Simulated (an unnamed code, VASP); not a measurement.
# Cross-check of GaN between VASP and the unnamed code

Wanted: the spread between two codes on one cell, functional and k mesh. The cell is taken from a series of VASP runs on this material, whose earlier steps may have relaxed, scaled or displaced it; both programs get it as it stands. Other levels of theory on this material are compared in a session of their own.

Method: plane waves, with VASP 6.6.1 beside it; single point at PBEsol, in the unnamed code.

### 1. Set-up

Symmetry: P6_3mc, No. 186, hexagonal system. Conventional cell: a = 3.180 Å, b = 3.180 Å, c = 5.166 Å, α = 90.00°, β = 90.00°, γ = 120.00°. Ga has 4 N at 1.94 to 1.95 Å nearest. Nearest to N lie 4 Ga at 1.94 to 1.95 Å. Farther neighbours and most contacts between anions are not listed.

### 2. The unnamed code: single point, PBEsol

The unnamed code runs on its default PAW (the set named soft_2) files.

With cell and atoms fixed, the geometry can't cause a difference; cores, projectors, grids and the points listed under the comparison can.

input.yaml reads:

```yaml
crystal:
  lattice:
    - [3.18, 0.0, 0.0]
    - [-1.59, 2.753961, 0.0]
    - [0.0, 0.0, 5.166]
  atoms:
    - { symbol: Ga, position: [0.333333, 0.666667, 0.9989487149] }
    - { symbol: Ga, position: [0.666667, 0.333333, 0.4989487149] }
    - { symbol: "N", position: [0.333333, 0.666667, 0.3760512851] }
    - { symbol: "N", position: [0.666667, 0.333333, 0.8760512851] }
hamiltonian:
  xc: pbesol
  pseudopotentials: { kind: paw }
kpoints:
  mp_grid: { grid: [10, 10, 6] }
scf:
  occupations: { method: gaussian, width: 0.02 }
  n_extra_bands: 5
output:
  forces: true
  stress: true
  eigenvalues: true
```

Command:

```bash
> dft run input.yaml --threads 2 --pin off --max-ram 4608MiB --backend cpu --events-out ev --progress --plain --runs-dir out
```

Numbers of over 12 decimals in the logs are rounded to 6 here.

The log of the run:

```text
Warning: the atoms were moved onto the symmetric positions of the space group found under crystal.symmetry.tolerance 1.0e-5 (fractional; no operation is sought that the atoms, as they stand in a round, miss by more than twice it, and no atom is moved by as much as it), and the run uses the moved positions. Before a round's move an operation carried an atom to 3.18e-6 Å from where it should land, the largest such dist [...]
scf.n_extra_bands = 5 over 18 filled bands (N_el = 36.0): the run solves 23 bands
Engine: dft, aarch64-unknown-linux-gnu
Pseudopotentials: kind: paw
Pseudopotential: Ga, paw, valence charge 13, recommended cutoff 420 eV (normal), Ga.paw
Pseudopotential: N, paw, valence charge 5, recommended cutoff 420 eV (normal), N.paw
Functional definition: PBEsol
  exchange = pbesol_x
  correlation = pbesol_c
Crystal: 4 atoms, lattice volume = 45.242 Å³
Basis set: ecut = 420 eV, 881 PW (Γ), exchange–correlation on 48×48×72 points (8 copies of the dense FFT grid, shifted against one another)
Bands: 23, of which v1, the nominal top of the filled ones, is band 18 counted from 1 (17 counted from 0)
Symmetry: 12 space group operations
Space group: P63mc (ITA 186), of the structure as read, at distance tolerance 3.6e-5 Å
k-points: 56 of 600 (time reversal used)
Non-local potential: Ga, projectors of the file, l = 0: 2, l = 1: 2, l = 2: 3, l = 3: 1
Non-local potential: N, projectors of the file, l = 0: 2, l = 1: 2, l = 2: 1
PAW form: soft (Blöchl's): semilocal exchange-correlation on the pseudo side does not see the compensation charge
PAW frozen core: Ga, regenerated for the run's functional, and the local potential with it (the file was generated under x = pbe(κ = 0.804, μ = 0.219515), c = pbe(β = 0.066725))
PAW frozen core: N, regenerated for the run's functional, and the local potential with it (the file was generated under x = pbe(κ = 0.804, μ = 0.219515), c = pbe(β = 0.066725))
PAW one-centre angular grid: Ga, 590 points (default); XC on 64 Gauss nodes
PAW one-centre angular grid: N, 110 points (default); XC on 64 Gauss nodes
Initial density: superposition of atomic densities (neutral atoms: chi_scale 0, normalization atom), corrected by the library's trained network
Initial wavefunctions: pseudopotential atomic-orbital guess
Functional: x = pbesol(κ = 0.804, μ = 0.123457), c = pbesol(β = 0.046)
SCF iter   1: F=—  HF=-8245.713224 eV  |F-HF|=—  |Δ(HF+E_count)|=         —  Δρ=1.27e-2  dr2=7.04e-2  ethr=1.77e-3  ⟨swp⟩=5.3  Hψ=5352  notcnv=0
preconditioner: auto → Resta (q_TF=auto, 2.626 Å⁻¹)  ε∞=4.7  [insulator: Δε(μ)=1.827 eV  Ē_g=17.155 eV  σ=0.020 eV  W_gap=1.00  n_scr=22 (ndim 8)  ℏωp=33.1 eV  f_vac=0.009  D(μ)=0.00/eV (n_scr^D=0)  ε∞_Penn≈4.7]
SCF iter   2: F=—  HF=-8245.693353 eV  |F-HF|=—  |Δ(HF+E_count)|=   1.99e-2  Δρ=1.85e-3  dr2=1.53e-3  ethr=1.96e-4  ⟨swp⟩=2.1  Hψ=2159  notcnv=0  defer=56
SCF iter   3: F=—  HF=-8245.693188 eV  |F-HF|=—  |Δ(HF+E_count)|=   1.65e-4  Δρ=8.79e-4  dr2=2.57e-4  ethr=4.25e-6  ⟨swp⟩=2.3  Hψ=1725  notcnv=0  defer=56
SCF iter   4: F=—  HF=-8245.693210 eV  |F-HF|=—  |Δ(HF+E_count)|=   2.23e-5  Δρ=1.69e-4  dr2=1.37e-5  ethr=7.14e-7  ⟨swp⟩=2.0  Hψ=2243  notcnv=0  defer=56
SCF iter   5: F=—  HF=-8245.693178 eV  |F-HF|=—  |Δ(HF+E_count)|=   3.25e-5  Δρ=1.04e-4  dr2=3.13e-6  ethr=3.81e-8  ⟨swp⟩=2.0  Hψ=2230  notcnv=0  defer=56
SCF iter   6: F=—  HF=-8245.693180 eV  |F-HF|=—  |Δ(HF+E_count)|=   2.14e-6  Δρ=1.84e-5  dr2=1.06e-7  ethr=8.70e-9  ⟨swp⟩=2.7  Hψ=2236  notcnv=0  defer=56
SCF iter   7: F=-8245.693180 eV  HF=-8245.693180 eV  |F-HF|=4.92e-9  |Δ(HF+E_count)|=   5.25e-8  Δρ=3.04e-6  dr2=3.64e-9  ethr=2.78e-10  ⟨swp⟩=7.6  Hψ=5117  notcnv=0
SCF 1 converged in 7 iterations: F = -8245.693180 eV  dr2 = 3.64e-9
  greatest PAW one-centre occupation: 0.995 electrons in one spin orbital (limit 2), on the Ga atom at site 1 (counted from 0), in its partial waves of l = 2
SCF converged after 7 iterations
Free energy (F): -8245.693180 eV
Harris-Foulkes:  -8245.693180 eV  (|F-HF|=4.92e-9)
Internal energy: -8245.693180 eV  (E = F + TS)
E sigma→0 (E₀):  -8245.693180 eV
Fermi energy:    10.660966 eV
--- Per-component energies (eV) ---
  E_band       = -10.494212
  E_kinetic    = 493.999829
  E_local      = -3889.077139  (includes V_loc(G=0)·N_el)
  E_nonlocal   = 951.110005
  E_hartree    = 1787.908344
  E_xc         = -255.586300
  E_vxc        = -267.997571  (∫ρ·V_xc dr)
  E_paw        = -4152.046820  (= ΣΔE_a)
  E_vpaw       = -874.346720  (= ΣTr[D̂ρ^β])
  E_aug_tail   = 0.000035  (compensation charges beyond the density's cutoff)
  E_ewald      = -3183.783287
  E_core_change = 1.782153  (= ΣΔE_core)
  E_smearing   = -0.000000  (= −TS)
  E_closure    = -0.000000  (closes the sum)
  Σ components = -8245.693180   (vs F -8245.693180, Δ=0.00e0)
--- Forces (eV/Å), atoms counted from 1 ---
  atom   1  Ga     0.00000000    -0.00000000     0.00024856
  atom   2  Ga     0.00000000     0.00000000     0.00024856
  atom   3  N     -0.00000000    -0.00000000    -0.00025212
  atom   4  N      0.00000000     0.00000000    -0.00025212
  max |Σ_I F_I| component: 7.12e-6 eV/Å
--- Stress (GPa, compression-positive) ---
        0.744055       0.000000      -0.000000
       -0.000000       0.744055       0.000000
       -0.000000      -0.000000       1.593658
  P = ⅓ Tr σ = 1.0273 GPa (10.273 kbar)
--- Band table (eV; the first three rows and the last of 56) ---
  k-point 0: bands = [... 14 lower, 8.6378, 9.6742, 9.7003, 9.7003, 11.6215, 13.9109, 18.8657, 19.5273, ... 1 higher]
  k-point 1: bands = [... 14 lower, 8.7058, 8.8577, 9.6260, 9.6260, 12.3046, 13.9683, 18.6704, 19.5581, ... 1 higher]
  k-point 2: bands = [... 14 lower, 8.8931, 8.8931, 9.4244, 9.4244, 13.2951, 14.0667, 18.2630, 18.6895, ... 1 higher]
  k-point 55: bands = [... 14 lower, 5.5706, 5.5706, 8.1834, 8.1834, 15.8877, 15.8877, 17.1853, 17.1853, ... 1 higher]
```

It took 2.9 s on 2 threads of Arm Neoverse V1, shared host; peak memory 0.36 GiB.

The run ends at a pressure of 1.03 GPa, with forces up to 2.5e-4 eV/Å.

### 3. VASP: single point, PBEsol

The same cell, functional, mesh and smearing now go to VASP, with its own data sets and cutoff.

Lines of VASP's logs that name or quote its potential files are left out.

INCAR reads:

```
SYSTEM = GaN
PREC = Accurate
ENCUT = 520
EDIFF = 1E-08
NELM = 100
ISMEAR = 0
SIGMA = 0.02
LREAL = .FALSE.
ALGO = Normal
GGA = PS
NBANDS = 24
LORBIT = 11
LWAVE = .FALSE.
LCHARG = .FALSE.
KPAR = 4
```

POSCAR reads:

```
GaN
1.0
    3.1800000000      0.0000000000      0.0000000000
   -1.5900000000      2.7539610000      0.0000000000
    0.0000000000      0.0000000000      5.1660000000
Ga N
2 2
Direct
    0.3333330000      0.6666670000      0.9989487149
    0.6666670000      0.3333330000      0.4989487149
    0.3333330000      0.6666670000      0.3760512851
    0.6666670000      0.3333330000      0.8760512851
```

KPOINTS reads:

```
Automatic mesh
0
Gamma
10 10 6
0 0 0
```

KPOINTS_OPT reads:

```
points round the band edges
26
Reciprocal
  0.0000000000   0.0000000000   0.0000000000 1
  0.0000000000   0.0000000000   0.0000000000 1
 -0.0040489018   0.0020244509   0.0000000000 1
  0.0040489018  -0.0020244509   0.0000000000 1
  0.0000000000  -0.0035064520   0.0000000000 1
  0.0000000000   0.0035064520   0.0000000000 1
  0.0000000000   0.0000000000  -0.0065775555 1
  0.0000000000   0.0000000000   0.0065775555 1
 -0.0151833816   0.0075916908   0.0000000000 1
  0.0151833816  -0.0075916908   0.0000000000 1
  0.0000000000  -0.0131491952   0.0000000000 1
  0.0000000000   0.0131491952   0.0000000000 1
  0.0000000000   0.0000000000  -0.0246658331 1
  0.0000000000   0.0000000000   0.0246658331 1
 -0.0040489018   0.0020244509   0.0000000000 1
  0.0040489018  -0.0020244509   0.0000000000 1
  0.0000000000  -0.0035064520   0.0000000000 1
  0.0000000000   0.0035064520   0.0000000000 1
  0.0000000000   0.0000000000  -0.0065775555 1
  0.0000000000   0.0000000000   0.0065775555 1
 -0.0151833816   0.0075916908   0.0000000000 1
  0.0151833816  -0.0075916908   0.0000000000 1
  0.0000000000  -0.0131491952   0.0000000000 1
  0.0000000000   0.0131491952   0.0000000000 1
  0.0000000000   0.0000000000  -0.0246658331 1
  0.0000000000   0.0000000000   0.0246658331 1
```

PAW data sets: Ga_d and N (PBE family, release 64).

Command:

```bash
> mpirun -np 4 vasp_std
```

The log of the run:

```text
[banner, memory and clock lines left out]
running    4 mpi-ranks, on    1 nodes
 distrk:  each k-point on    1 cores,    4 groups
 distr:  one band on    1 cores,    1 groups

 POSCAR found type information on POSCAR GaN
 POSCAR found :  2 types and       4 ions
|                                                                             |
|               ----> ADVICE to this user running VASP <----                  |
|                                                                             |
|     You enforced a specific xc type in the INCAR file but a different       |
|     [... a line on the potential file left out ...]
|     I HOPE YOU KNOW WHAT YOU ARE DOING!                                     |
|                                                                             |

 LDA part: xc-table for (Slater+PW92), standard interpolation
 POSCAR, INCAR and KPOINTS ok, starting setup
 FFT: planning ... GRIDC
 FFT: planning ... GRID_SOFT
 FFT: planning ... GRID
 WAVECAR not read
 entering main loop
       N       E                     dE             d eps       ncg     rms          rms(c)
DAV:   1     0.276063663323E+03    0.27606E+03   -0.18067E+04  2880   0.282E+03
DAV:   2     0.408900803166E+01   -0.27197E+03   -0.25921E+03  2976   0.519E+02
DAV:   3    -0.288895319039E+02   -0.32979E+02   -0.32695E+02  3168   0.145E+02
DAV:   4    -0.299130319939E+02   -0.10235E+01   -0.10216E+01  3392   0.291E+01
DAV:   5    -0.299311593621E+02   -0.18127E-01   -0.18120E-01  3248   0.343E+00    0.103E+01
DAV:   6    -0.262499573935E+02    0.36812E+01   -0.10989E+01  4656   0.529E+01    0.307E+00
DAV:   7    -0.263165054483E+02   -0.66548E-01   -0.14219E+00  2848   0.901E+00    0.264E+00
DAV:   8    -0.262934056567E+02    0.23100E-01   -0.23137E-01  4592   0.644E+00    0.979E-01
DAV:   9    -0.262710146424E+02    0.22391E-01   -0.87548E-02  4520   0.487E+00    0.302E-01
DAV:  10    -0.262717914728E+02   -0.77683E-03   -0.46947E-03  3112   0.645E-01    0.852E-02
DAV:  11    -0.262716237759E+02    0.16770E-03   -0.11192E-03  4208   0.605E-01    0.301E-02
DAV:  12    -0.262716346848E+02   -0.10909E-04   -0.11860E-04  2888   0.786E-02    0.307E-02
DAV:  13    -0.262716371422E+02   -0.24574E-05   -0.69988E-05  4496   0.104E-01    0.336E-02
DAV:  14    -0.262716322711E+02    0.48711E-05   -0.13741E-05  4032   0.375E-02    0.160E-02
DAV:  15    -0.262716318330E+02    0.43813E-06   -0.22278E-06  3696   0.109E-02    0.739E-03
DAV:  16    -0.262716317869E+02    0.46048E-07   -0.29789E-07  3872   0.451E-03    0.444E-03
DAV:  17    -0.262716318017E+02   -0.14760E-07   -0.13238E-07  4048   0.301E-03    0.148E-03
DAV:  18    -0.262716318158E+02   -0.14078E-07   -0.42913E-08  3224   0.173E-03    0.324E-04
DAV:  19    -0.262716318158E+02   -0.51841E-10   -0.56735E-09  1712   0.555E-04
   1 F= -.26271632E+02 E0= -.26271632E+02  d E =-.660316E-31
 Start KPOINTS_OPT (optional k-point list driver)
k-point batch [1-26\26]
       N       E                     dE             ncg
DAV:   1     0.547520746099E+04    0.22258E+04     1336
DAV:   2    -0.130857913657E+04   -0.67838E+04     1304
DAV:   3    -0.221960190953E+04   -0.91102E+03     1568
DAV:   4    -0.224938691062E+04   -0.29785E+02     1632
DAV:   5    -0.224993928750E+04   -0.55238E+00     1536
DAV:   6    -0.224996326716E+04   -0.23980E-01     1816
DAV:   7    -0.224996369265E+04   -0.42548E-03     1544
DAV:   8    -0.224996370607E+04   -0.13427E-04     1792
DAV:   9    -0.224996370639E+04   -0.32174E-06     1320
DAV:  10    -0.224996370640E+04   -0.90399E-08     1128
```

Parts of OUTCAR (step 3):

```text
ion  position               nearest neighbor table
   1  0.333  0.667  0.999-   4 1.94   4 1.94   4 1.94   3 1.95
   2  0.667  0.333  0.499-   3 1.94   3 1.94   3 1.94   4 1.95
   3  0.333  0.667  0.376-   2 1.94   2 1.94   2 1.94   1 1.95
   4  0.667  0.333  0.876-   1 1.94   1 1.94   1 1.94   2 1.95

  LATTYP: Found a hexagonal cell.
 ALAT       =     3.1800000000
 C/A-ratio  =     1.6245283019

 Subroutine GETGRP returns: Found 12 space group operations
 (whereof  6 operations were pure point group operations)

The static configuration has the point symmetry C_3v.
 The point group associated with its full space group is C_6v.

 Found     56 irreducible k-points:

   k-points           NKPTS =     56   k-points in BZ     NKDIM =     56   number of bands    NBANDS=     24

   dimension x,y,z NGX =    24 NGY =   24 NGZ =   40
   dimension x,y,z NGXF=    48 NGYF=   48 NGZF=   80

   ENCUT  =  520.0 eV  38.22 Ry    6.18 a.u.   5.91  5.91  9.61*2*pi/ulx,y,z

   NELECT =      36.0000    total number of electrons

 k-points in reciprocal lattice and weights: Automatic mesh
   0.00000000  0.00000000  0.00000000       0.002
   0.10000000  0.00000000  0.00000000       0.010
   0.20000000  0.00000000  0.00000000       0.010
   0.30000000  0.00000000  0.00000000       0.010
   0.40000000  0.00000000  0.00000000       0.010
   0.50000000  0.00000000  0.00000000       0.005
   0.10000000  0.10000000  0.00000000       0.010
   0.20000000  0.10000000  0.00000000       0.020
   0.30000000  0.10000000  0.00000000       0.020
[...]
0.40000000  0.20000000  0.50000000       0.010
   0.30000000  0.30000000  0.50000000       0.010

 average (electrostatic) potential at core
       1 -63.2016       2 -63.2016       3 -62.0457       4 -62.0457

 E-fermi :   5.4448

 k-point     1 :       0.0000    0.0000    0.0000
  band No.  band energies     occupation
    ...
     14       4.2237      2.00000
     15       4.2237      2.00000
     16       5.2609      2.00000
     17       5.2878      2.00000
     18       5.2878      2.00000
     19       7.2290      0.00000
     20       9.5092      0.00000
     21      14.4639      0.00000
     22      15.1196      0.00000
     23      15.1196      0.00000
    ...

 k-point     2 :       0.1000    0.0000    0.0000
  band No.  band energies     occupation
    ...
     14       3.4925      2.00000
     15       4.0129      2.00000
     16       4.4528      2.00000
     17       5.1591      2.00000
     18       5.1967      2.00000
     19       7.9881      0.00000
     20      10.1179      0.00000
     21      14.1317      0.00000
     22      14.5046      0.00000
     23      15.3833      0.00000
    ...

 k-point     3 :       0.2000    0.0000    0.0000
  band No.  band energies     occupation
    ...
     14       1.9797      2.00000
     15       3.0905      2.00000
     16       3.5231      2.00000
     17       4.8295      2.00000
     18       4.9416      2.00000
     19       9.1028      0.00000
     20      11.0500      0.00000
     21      13.0444      0.00000
     22      13.9705      0.00000
     23      15.5149      0.00000
    ...

  Total        0.1157654      0.1157654      0.3701505      0.0000000     -0.0000000      0.0000000
  in kB        4.0996809      4.0996815     13.1083990      0.0000000     -0.0000000      0.0000000
  external PRESSURE =       7.1025871 kB  Pullay stress =       0.0000000 kB

  energy-cutoff  :      520.00
  volume of cell :       45.24
      direct lattice vectors                 reciprocal lattice vectors
     3.180000000  0.000000000  0.000000000     0.314465409  0.181556674  0.000000000
    -1.590000000  2.753961000  0.000000000     0.000000000  0.363113348  0.000000000
     0.000000000  0.000000000  5.166000000     0.000000000  0.000000000  0.193573364

 POSITION                                       TOTAL-FORCE (eV/Angst)
 -----------------------------------------------------------------------------------
     -0.00000      1.83597      5.16057         0.000000     -0.000000     -0.000100
      1.59000      0.91799      2.57757        -0.000000      0.000000     -0.000100
     -0.00000      1.83597      1.94268        -0.000000      0.000000      0.000100
      1.59000      0.91799      4.52568         0.000000     -0.000000      0.000100
 -----------------------------------------------------------------------------------
    total drift:                               -0.001035      0.000596     -0.000224

  FREE ENERGIE OF THE ION-ELECTRON SYSTEM (eV)
  ---------------------------------------------------
  free  energy   TOTEN  =       -26.2716318158 eV

  energy  without entropy=      -26.2716318158  energy(sigma->0) =      -26.27163182

 total charge
# of ion       s       p       d       tot
------------------------------------------
    1        0.791   0.915  10.187  11.893
    2        0.791   0.915  10.187  11.893
    3        1.217   2.515   0.000   3.732
    4        1.217   2.515   0.000   3.732
--------------------------------------------------
tot          4.016   6.861  20.374  31.251

[... 3 further parts left out ...]
```

The run ends at a pressure of 0.71 GPa.

### 4. Comparison

Known differences besides the potentials themselves: the cutoff is 420 eV in the unnamed code and 520 eV in VASP; the unnamed code makes its cores anew for this functional, VASP keeps those of its PBE data sets; VASP leaves aspherical gradient terms in its spheres out (LASPH is not set), the unnamed code keeps them. Total energies have different zeros and are not compared.

Both answers:

```csv
quantity,unnamed code,VASP,difference
pressure (GPa),1.03,0.71,+0.32
pressure without the unnamed code's Pulay correction (GPa),0.50,0.71,-0.21
gap on the k mesh (eV),1.921,1.941,-0.020
```

A gap on the mesh is an upper bound, since the band edges may lie between its points. The unnamed code's pressure holds a Pulay correction of 0.53 GPa; VASP's holds none.

### 5. Outcome

| Property | Result |
| --- | --- |
| difference in gap on the k mesh (single point, PBEsol) | -0.020 eV |

**Reading.** The difference in gap on the k mesh is -0.020 eV (single point, PBEsol), within the 0.08 eV picked in this series as the mark of a large difference. 7 further runs of this series are not shown here. How closely two codes agree says nothing of how well the functional describes the real material.

[Lines on the potential files, build, host, timing and source positions are cut from VASP's logs without a mark.]

[Logs are printed without paths, hosts, clocks, repeated set-up lines and the standing remarks that a program may print on its own settings, such as how far it seeks lower states.]

[Hosts, paths, dates, database ids (printed as entryN), source tags and the programs' standing remarks are cut or masked in the printed files.]
